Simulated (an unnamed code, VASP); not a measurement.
# AlAs: VASP beside the unnamed code

Wanted: the spread between two codes on one cell, functional and k mesh.

Main program and level: unnamed code; plane waves, with VASP 6.6.1 beside it; single point at PBEsol.

**1. Set-up**

Symmetry: F-43m, No. 216, cubic system. The conventional cell has a = 5.661 Å, b = 5.661 Å, c = 5.661 Å, α = 90.00°, β = 90.00°, γ = 90.00°. Nearest to As lie 4 Al at 2.45 Å. Nearest to Al lie 4 As at 2.45 Å. Farther neighbours are not listed.

Coordinates:

```cif
data_structure
_symmetry_space_group_name_H-M 'F-43m'
_symmetry_Int_Tables_number 216
_cell_length_a 5.6608
_cell_length_b 5.6608
_cell_length_c 5.6608
_cell_angle_alpha 90.000
_cell_angle_beta 90.000
_cell_angle_gamma 90.000
_cell_volume 181.40
loop_
_atom_site_label
_atom_site_type_symbol
_atom_site_symmetry_multiplicity
_atom_site_Wyckoff_symbol
_atom_site_fract_x
_atom_site_fract_y
_atom_site_fract_z
_atom_site_occupancy
As1 As 4 c 0.25000 0.25000 0.25000 1
Al1 Al 4 a 0.00000 0.00000 0.00000 1
```

**2. The unnamed code: single point, PBEsol**

The unnamed code runs on its default PAW (the set named soft_2) files.

With cell and atoms fixed, the geometry can't cause a difference; cores, projectors, grids and the points listed under the comparison can.

input.yaml

```yaml
crystal:
  lattice:
    - [0.0, 2.8304, 2.8304]
    - [2.8304, 0.0, 2.8304]
    - [2.8304, 2.8304, 0.0]
  atoms:
    - { symbol: As, position: [0.75, 0.75, 0.75] }
    - { symbol: Al, position: [0.0, 0.0, 0.0] }
hamiltonian:
  xc: pbesol
  pseudopotentials: { kind: paw }
kpoints:
  mp_grid: { grid: [10, 10, 10] }
scf:
  occupations: { method: gaussian, width: 0.05 }
  n_extra_bands: 4
output:
  forces: true
  stress: true
  eigenvalues: true
  write_density: true
  write_potential: true
  elf: true
  volumetric_format: npy
```

Started as:

```
> dft run input.yaml --threads 2 --pin off --max-ram 4608MiB --backend cpu --events-out ev --progress --plain --runs-dir out
```

Numbers of over 12 decimals in the logs are rounded to 6 here.

Log:

```text
scf.n_extra_bands = 4 over 9 filled bands (N_el = 18.0): the run solves 13 bands
Engine: dft, aarch64-unknown-linux-gnu
Pseudopotentials: kind: paw
Pseudopotential: As, paw, valence charge 15, recommended cutoff 420 eV (normal), As.paw
Pseudopotential: Al, paw, valence charge 3, recommended cutoff 420 eV (normal), Al.paw
Functional definition: PBEsol
  exchange = pbesol_x
  correlation = pbesol_c
Crystal: 2 atoms, lattice volume = 45.350 Å³
Basis set: ecut = 420 eV, 893 PW (Γ), exchange–correlation on 54×54×54 points (8 copies of the dense FFT grid, shifted against one another)
Bands: 13, of which v1, the nominal top of the filled ones, is band 9 counted from 1 (8 counted from 0)
Symmetry: 24 space group operations
Space group: F-43m (ITA 216), of the structure as read, at distance tolerance 3.6e-5 Å
k-points: 47 of 1000 (time reversal used)
Non-local potential: As, projectors of the file, l = 0: 2, l = 1: 2, l = 2: 3, l = 3: 1
Non-local potential: Al, projectors of the file, l = 0: 2, l = 1: 2, l = 2: 1
PAW form: soft (Blöchl's): semilocal exchange-correlation on the pseudo side does not see the compensation charge
PAW frozen core: As, regenerated for the run's functional, and the local potential with it (the file was generated under x = pbe(κ = 0.804, μ = 0.219515), c = pbe(β = 0.066725))
PAW frozen core: Al, regenerated for the run's functional, and the local potential with it (the file was generated under x = pbe(κ = 0.804, μ = 0.219515), c = pbe(β = 0.066725))
PAW one-centre angular grid: As, 590 points (default); XC on 64 Gauss nodes
PAW one-centre angular grid: Al, 110 points (default); XC on 64 Gauss nodes
Initial density: superposition of atomic densities (neutral atoms: chi_scale 0, normalization atom), corrected by the library's trained network
Initial wavefunctions: pseudopotential atomic-orbital guess
Functional: x = pbesol(κ = 0.804, μ = 0.123457), c = pbesol(β = 0.046)
SCF iter   1: F=—  HF=-5338.444866 eV  |F-HF|=—  |Δ(HF+E_count)|=         —  Δρ=2.76e-3  dr2=6.07e-3  ethr=1.77e-3  ⟨swp⟩=5.6  Hψ=3702  notcnv=0
preconditioner: auto → none  [insulator: Δε(μ)=1.292 eV  Ē_g=9.855 eV  σ=0.050 eV  W_gap=1.00  n_scr=14 (ndim 8)  ℏωp=15.6 eV  f_vac=0.006  D(μ)=0.00/eV (n_scr^D=0)  ε∞_Penn≈3.5]
SCF iter   2: F=—  HF=-5338.443067 eV  |F-HF|=—  |Δ(HF+E_count)|=   1.80e-3  Δρ=1.11e-3  dr2=5.63e-4  ethr=3.37e-5  ⟨swp⟩=2.7  Hψ=1347  notcnv=0
SCF iter   3: F=—  HF=-5338.443066 eV  |F-HF|=—  |Δ(HF+E_count)|=   9.48e-7  Δρ=3.57e-4  dr2=5.47e-5  ethr=3.13e-6  ⟨swp⟩=2.0  Hψ=796  notcnv=0
SCF iter   4: F=—  HF=-5338.443046 eV  |F-HF|=—  |Δ(HF+E_count)|=   2.02e-5  Δρ=8.20e-5  dr2=1.68e-6  ethr=3.04e-7  ⟨swp⟩=2.6  Hψ=941  notcnv=0
SCF iter   5: F=—  HF=-5338.443047 eV  |F-HF|=—  |Δ(HF+E_count)|=   7.99e-7  Δρ=1.00e-5  dr2=2.47e-8  ethr=9.32e-9  ⟨swp⟩=2.0  Hψ=1007  notcnv=0
SCF iter   6: F=-5338.443047 eV  HF=-5338.443047 eV  |F-HF|=4.83e-9  |Δ(HF+E_count)|=   7.95e-8  Δρ=3.12e-6  dr2=2.81e-9  ethr=1.37e-10  ⟨swp⟩=7.0  Hψ=3332  notcnv=0
SCF 1 converged in 6 iterations: F = -5338.443047 eV  dr2 = 2.81e-9
  greatest PAW one-centre occupation: 0.999 electrons in one spin orbital (limit 2), on the As atom at site 0 (counted from 0), in its partial waves of l = 2
SCF converged after 6 iterations
Free energy (F): -5338.443047 eV
Harris-Foulkes:  -5338.443047 eV  (|F-HF|=4.83e-9)
Internal energy: -5338.443047 eV  (E = F + TS)
E sigma→0 (E₀):  -5338.443047 eV
Fermi energy:    6.937654 eV
--- Per-component energies (eV) ---
  E_band       = -268.536881
  E_kinetic    = 126.739737
  E_local      = -2115.959214  (includes V_loc(G=0)·N_el)
  E_nonlocal   = -657.625301
  E_hartree    = 1130.036437
  E_xc         = -118.031088
  E_vxc        = -108.398411  (∫ρ·V_xc dr)
  E_paw        = -2248.253132  (= ΣΔE_a)
  E_vpaw       = 226.631233  (= ΣTr[D̂ρ^β])
  E_aug_tail   = 0.000005  (compensation charges beyond the density's cutoff)
  E_ewald      = -1456.336059
  E_core_change = 0.985568  (= ΣΔE_core)
  E_smearing   = -0.000000  (= −TS)
  E_closure    = -0.000000  (closes the sum)
  Σ components = -5338.443047   (vs F -5338.443047, Δ=0.00e0)
--- Forces (eV/Å), atoms counted from 1 ---
  atom   1  As     0.00000000     0.00000000    -0.00000000
  atom   2  Al    -0.00000000     0.00000000     0.00000000
  max |Σ_I F_I| component: 1.90e-16 eV/Å
--- Stress (GPa, compression-positive) ---
        0.539694       0.000000      -0.000000
       -0.000000       0.539694       0.000000
       -0.000000       0.000000       0.539694
  P = ⅓ Tr σ = 0.5397 GPa (5.397 kbar)
--- Band table (eV; the first three rows and the last of 47) ---
  k-point 0: bands = [... 5 lower, -5.6156, 6.2720, 6.2720, 6.2720, 8.2345, 10.5469, 10.5469, 10.5469]
  k-point 1: bands = [... 5 lower, -5.5171, 5.2242, 6.1646, 6.1646, 8.8897, 10.7367, 10.7385, 10.7385]
  k-point 2: bands = [... 5 lower, -5.2347, 3.6278, 5.9227, 5.9227, 8.9759, 11.0831, 11.0831, 11.8902]
  k-point 46: bands = [... 5 lower, -3.6184, 1.1498, 3.1617, 3.4750, 9.9341, 10.9856, 12.5929, 13.2544]
```

Elapsed: 1.5 s, on 2 threads of Arm Neoverse V2, shared host; peak memory 0.28 GiB; 2.9 s of CPU time.

The run ends at a pressure of 0.54 GPa.

**3. VASP: single point, PBEsol**

The same cell, functional, mesh and smearing now go to VASP, with its own data sets and cutoff.

Lines of VASP's logs that name or quote its potential files are left out.

INCAR

```
SYSTEM = AlAs
PREC = Accurate
ENCUT = 400
EDIFF = 1E-05
NELM = 100
ISMEAR = 0
SIGMA = 0.05
LREAL = .FALSE.
ALGO = Normal
GGA = PS
NBANDS = 10
LORBIT = 11
LWAVE = .FALSE.
LCHARG = .FALSE.
KPAR = 2
```

POSCAR

```
AlAs
1.0
    0.0000000000      2.8304000000      2.8304000000
    2.8304000000      0.0000000000      2.8304000000
    2.8304000000      2.8304000000      0.0000000000
As Al
1 1
Direct
    0.7500000000      0.7500000000      0.7500000000
    0.0000000000      0.0000000000      0.0000000000
```

KPOINTS

```
Automatic mesh
0
Gamma
10 10 10
0 0 0
```

PAW data sets: As and Al (PBE family, release 64).

Started as:

```
> mpirun -np 2 vasp_std
```

Log:

```text
[banner, memory and clock lines left out]
running    2 mpi-ranks, on    1 nodes
 distrk:  each k-point on    1 cores,    2 groups
 distr:  one band on    1 cores,    1 groups

 POSCAR found type information on POSCAR AsAl
 POSCAR found :  2 types and       2 ions
|                                                                             |
|               ----> ADVICE to this user running VASP <----                  |
|                                                                             |
|     You enforced a specific xc type in the INCAR file but a different       |
|     [... a line on the potential file left out ...]
|     I HOPE YOU KNOW WHAT YOU ARE DOING!                                     |
|                                                                             |

 LDA part: xc-table for (Slater+PW92), standard interpolation
 POSCAR, INCAR and KPOINTS ok, starting setup
 FFT: planning ... GRIDC
 FFT: planning ... GRID_SOFT
 FFT: planning ... GRID
 WAVECAR not read
 entering main loop
       N       E                     dE             d eps       ncg     rms          rms(c)
DAV:   1     0.115929217201E+02    0.11593E+02   -0.25957E+03   948   0.475E+02
DAV:   2    -0.950355965531E+01   -0.21096E+02   -0.20001E+02  1280   0.833E+01
DAV:   3    -0.103256667731E+02   -0.82211E+00   -0.82061E+00  1126   0.171E+01
DAV:   4    -0.103317381536E+02   -0.60714E-02   -0.60710E-02  1146   0.178E+00
DAV:   5    -0.103318220032E+02   -0.83850E-04   -0.83849E-04  1094   0.200E-01    0.327E+00
DAV:   6    -0.101120970690E+02    0.21972E+00   -0.36307E-01  1002   0.233E+00    0.187E+00
DAV:   7    -0.100651322787E+02    0.46965E-01   -0.17718E-01  1122   0.173E+00    0.654E-01
DAV:   8    -0.100633780199E+02    0.17543E-02   -0.11058E-02  1004   0.522E-01    0.925E-02
DAV:   9    -0.100633966289E+02   -0.18609E-04   -0.48877E-04  1034   0.127E-01    0.455E-02
DAV:  10    -0.100634432087E+02   -0.46580E-04   -0.58618E-05  1070   0.450E-02    0.623E-03
DAV:  11    -0.100634447967E+02   -0.15879E-05   -0.42638E-06   598   0.110E-02
   1 F= -.10063445E+02 E0= -.10063445E+02  d E =-.481629E-14
```

Hardware: 2 MPI ranks of Intel Xeon Platinum 8259CL at 2.50GHz (Skylake/Cascade Lake), shared host.

OUTCAR, selected parts (step 3):

```text
ion  position               nearest neighbor table
   1  0.750  0.750  0.750-   2 2.45   2 2.45   2 2.45   2 2.45
   2  0.000  0.000  0.000-   1 2.45   1 2.45   1 2.45   1 2.45

  LATTYP: Found a face centered cubic cell.
 ALAT       =     5.6608000000

 Subroutine GETGRP returns: Found 24 space group operations
 (whereof 24 operations were pure point group operations)

The static configuration has the point symmetry T_d .

 Found     47 irreducible k-points:

   k-points           NKPTS =     47   k-points in BZ     NKDIM =     47   number of bands    NBANDS=     10

   dimension x,y,z NGX =    28 NGY =   28 NGZ =   28
   dimension x,y,z NGXF=    56 NGYF=   56 NGZF=   56

   ENCUT  =  400.0 eV  29.40 Ry    5.42 a.u.   6.53  6.53  6.53*2*pi/ulx,y,z

   NELECT =       8.0000    total number of electrons

 k-points in reciprocal lattice and weights: Automatic mesh
   0.00000000  0.00000000  0.00000000       0.001
   0.10000000  0.00000000  0.00000000       0.008
   0.20000000  0.00000000  0.00000000       0.008
   0.30000000  0.00000000  0.00000000       0.008
   0.40000000  0.00000000  0.00000000       0.008
   0.50000000  0.00000000  0.00000000       0.004
   0.10000000  0.10000000  0.00000000       0.006
   0.20000000  0.10000000  0.00000000       0.024
   0.30000000  0.10000000  0.00000000       0.024
[...]
-0.30000000  0.40000000  0.20000000       0.024
  -0.30000000  0.50000000  0.20000000       0.012

 average (electrostatic) potential at core
       1 -49.4207       2 -75.9424

 E-fermi :   4.0438

 k-point     1 :       0.0000    0.0000    0.0000
  band No.  band energies     occupation
      1      -8.0868      2.00000
      2       3.8010      2.00000
      3       3.8010      2.00000
      4       3.8010      2.00000
      5       5.7805      0.00000
      6       8.0641      0.00000
      7       8.0641      0.00000
      8       8.0641      0.00000
      9      12.5125      0.00000
    ...

 k-point     2 :       0.1000    0.0000    0.0000
  band No.  band energies     occupation
      1      -7.9880      2.00000
      2       2.7532      2.00000
      3       3.6931      2.00000
      4       3.6931      2.00000
      5       6.4308      0.00000
      6       8.2564      0.00000
      7       8.2564      0.00000
      8       8.2581      0.00000
      9      12.3157      0.00000
    ...

 k-point     3 :       0.2000    0.0000    0.0000
  band No.  band energies     occupation
      1      -7.7047      2.00000
      2       1.1534      2.00000
      3       3.4500      2.00000
      4       3.4500      2.00000
      5       6.5075      0.00000
      6       8.6017      0.00000
      7       8.6017      0.00000
      8       9.4216      0.00000
      9      11.9288      0.00000
    ...

  Total        0.2322868      0.2322868      0.2322868      0.0000000      0.0000000     -0.0000000
  in kB        8.2065697      8.2065697      8.2065697      0.0000000      0.0000000     -0.0000000
  external PRESSURE =       8.2065697 kB  Pullay stress =       0.0000000 kB

  energy-cutoff  :      400.00
  volume of cell :       45.35
      direct lattice vectors                 reciprocal lattice vectors
     0.000000000  2.830400000  2.830400000    -0.176653477  0.176653477  0.176653477
     2.830400000  0.000000000  2.830400000     0.176653477 -0.176653477  0.176653477
     2.830400000  2.830400000  0.000000000     0.176653477  0.176653477 -0.176653477

 POSITION                                       TOTAL-FORCE (eV/Angst)
 -----------------------------------------------------------------------------------
      4.24560      4.24560      4.24560         0.000000      0.000000      0.000000
      0.00000      0.00000      0.00000        -0.000000     -0.000000     -0.000000
 -----------------------------------------------------------------------------------
    total drift:                               -0.000000     -0.000000     -0.000000

  FREE ENERGIE OF THE ION-ELECTRON SYSTEM (eV)
  ---------------------------------------------------
  free  energy   TOTEN  =       -10.0634447967 eV

  energy  without entropy=      -10.0634447967  energy(sigma->0) =      -10.06344480

 total charge
# of ion       s       p       d       tot
------------------------------------------
    1        1.197   1.683   0.024   2.904
    2        0.403   0.369   0.000   0.772
--------------------------------------------------
tot          1.600   2.051   0.024   3.676

[... 3 further parts left out ...]
```

The run ends at a pressure of 0.82 GPa.

**4. Comparison**

Known differences besides the potentials themselves: the data sets hold 18 valence electrons in the unnamed code (default PAW (the set named soft_2) files) and 8 in VASP; the cutoff is 420 eV in the unnamed code and 400 eV in VASP; the unnamed code makes its cores anew for this functional, VASP keeps those of its PBE data sets; VASP leaves aspherical gradient terms in its spheres out (LASPH is not set), the unnamed code keeps them. Total energies have different zeros and are not compared.

Compared:

```tsv
quantity	unnamed code	VASP	difference
pressure (GPa)	0.54	0.82	-0.28
gap on the k mesh (eV)	1.331	1.320	+0.012
```

A gap on the mesh is an upper bound, since the band edges may lie between its points.

**5. What came out**

```yaml
difference_in_gap_on_the_k_mesh_single_point_pbesol: 0.012 eV
```

What this shows: The difference in gap on the k mesh is 0.012 eV (single point, PBEsol), within the 0.08 eV picked in this series as the mark of a large difference. 1 further run of this series is not shown here. Such differences can come from data sets, numerical settings and the points named under the comparisons, not from the functional's error against experiment.

[Lines on the potential files, build, host, timing and source positions are cut from VASP's logs without a mark.]

[Logs are printed without paths, hosts, clocks, repeated set-up lines and the standing remarks that a program may print on its own settings, such as how far it seeks lower states.]

[Hosts, paths, dates, database ids (printed as entryN), source tags and the programs' standing remarks are cut or masked in the printed files.]
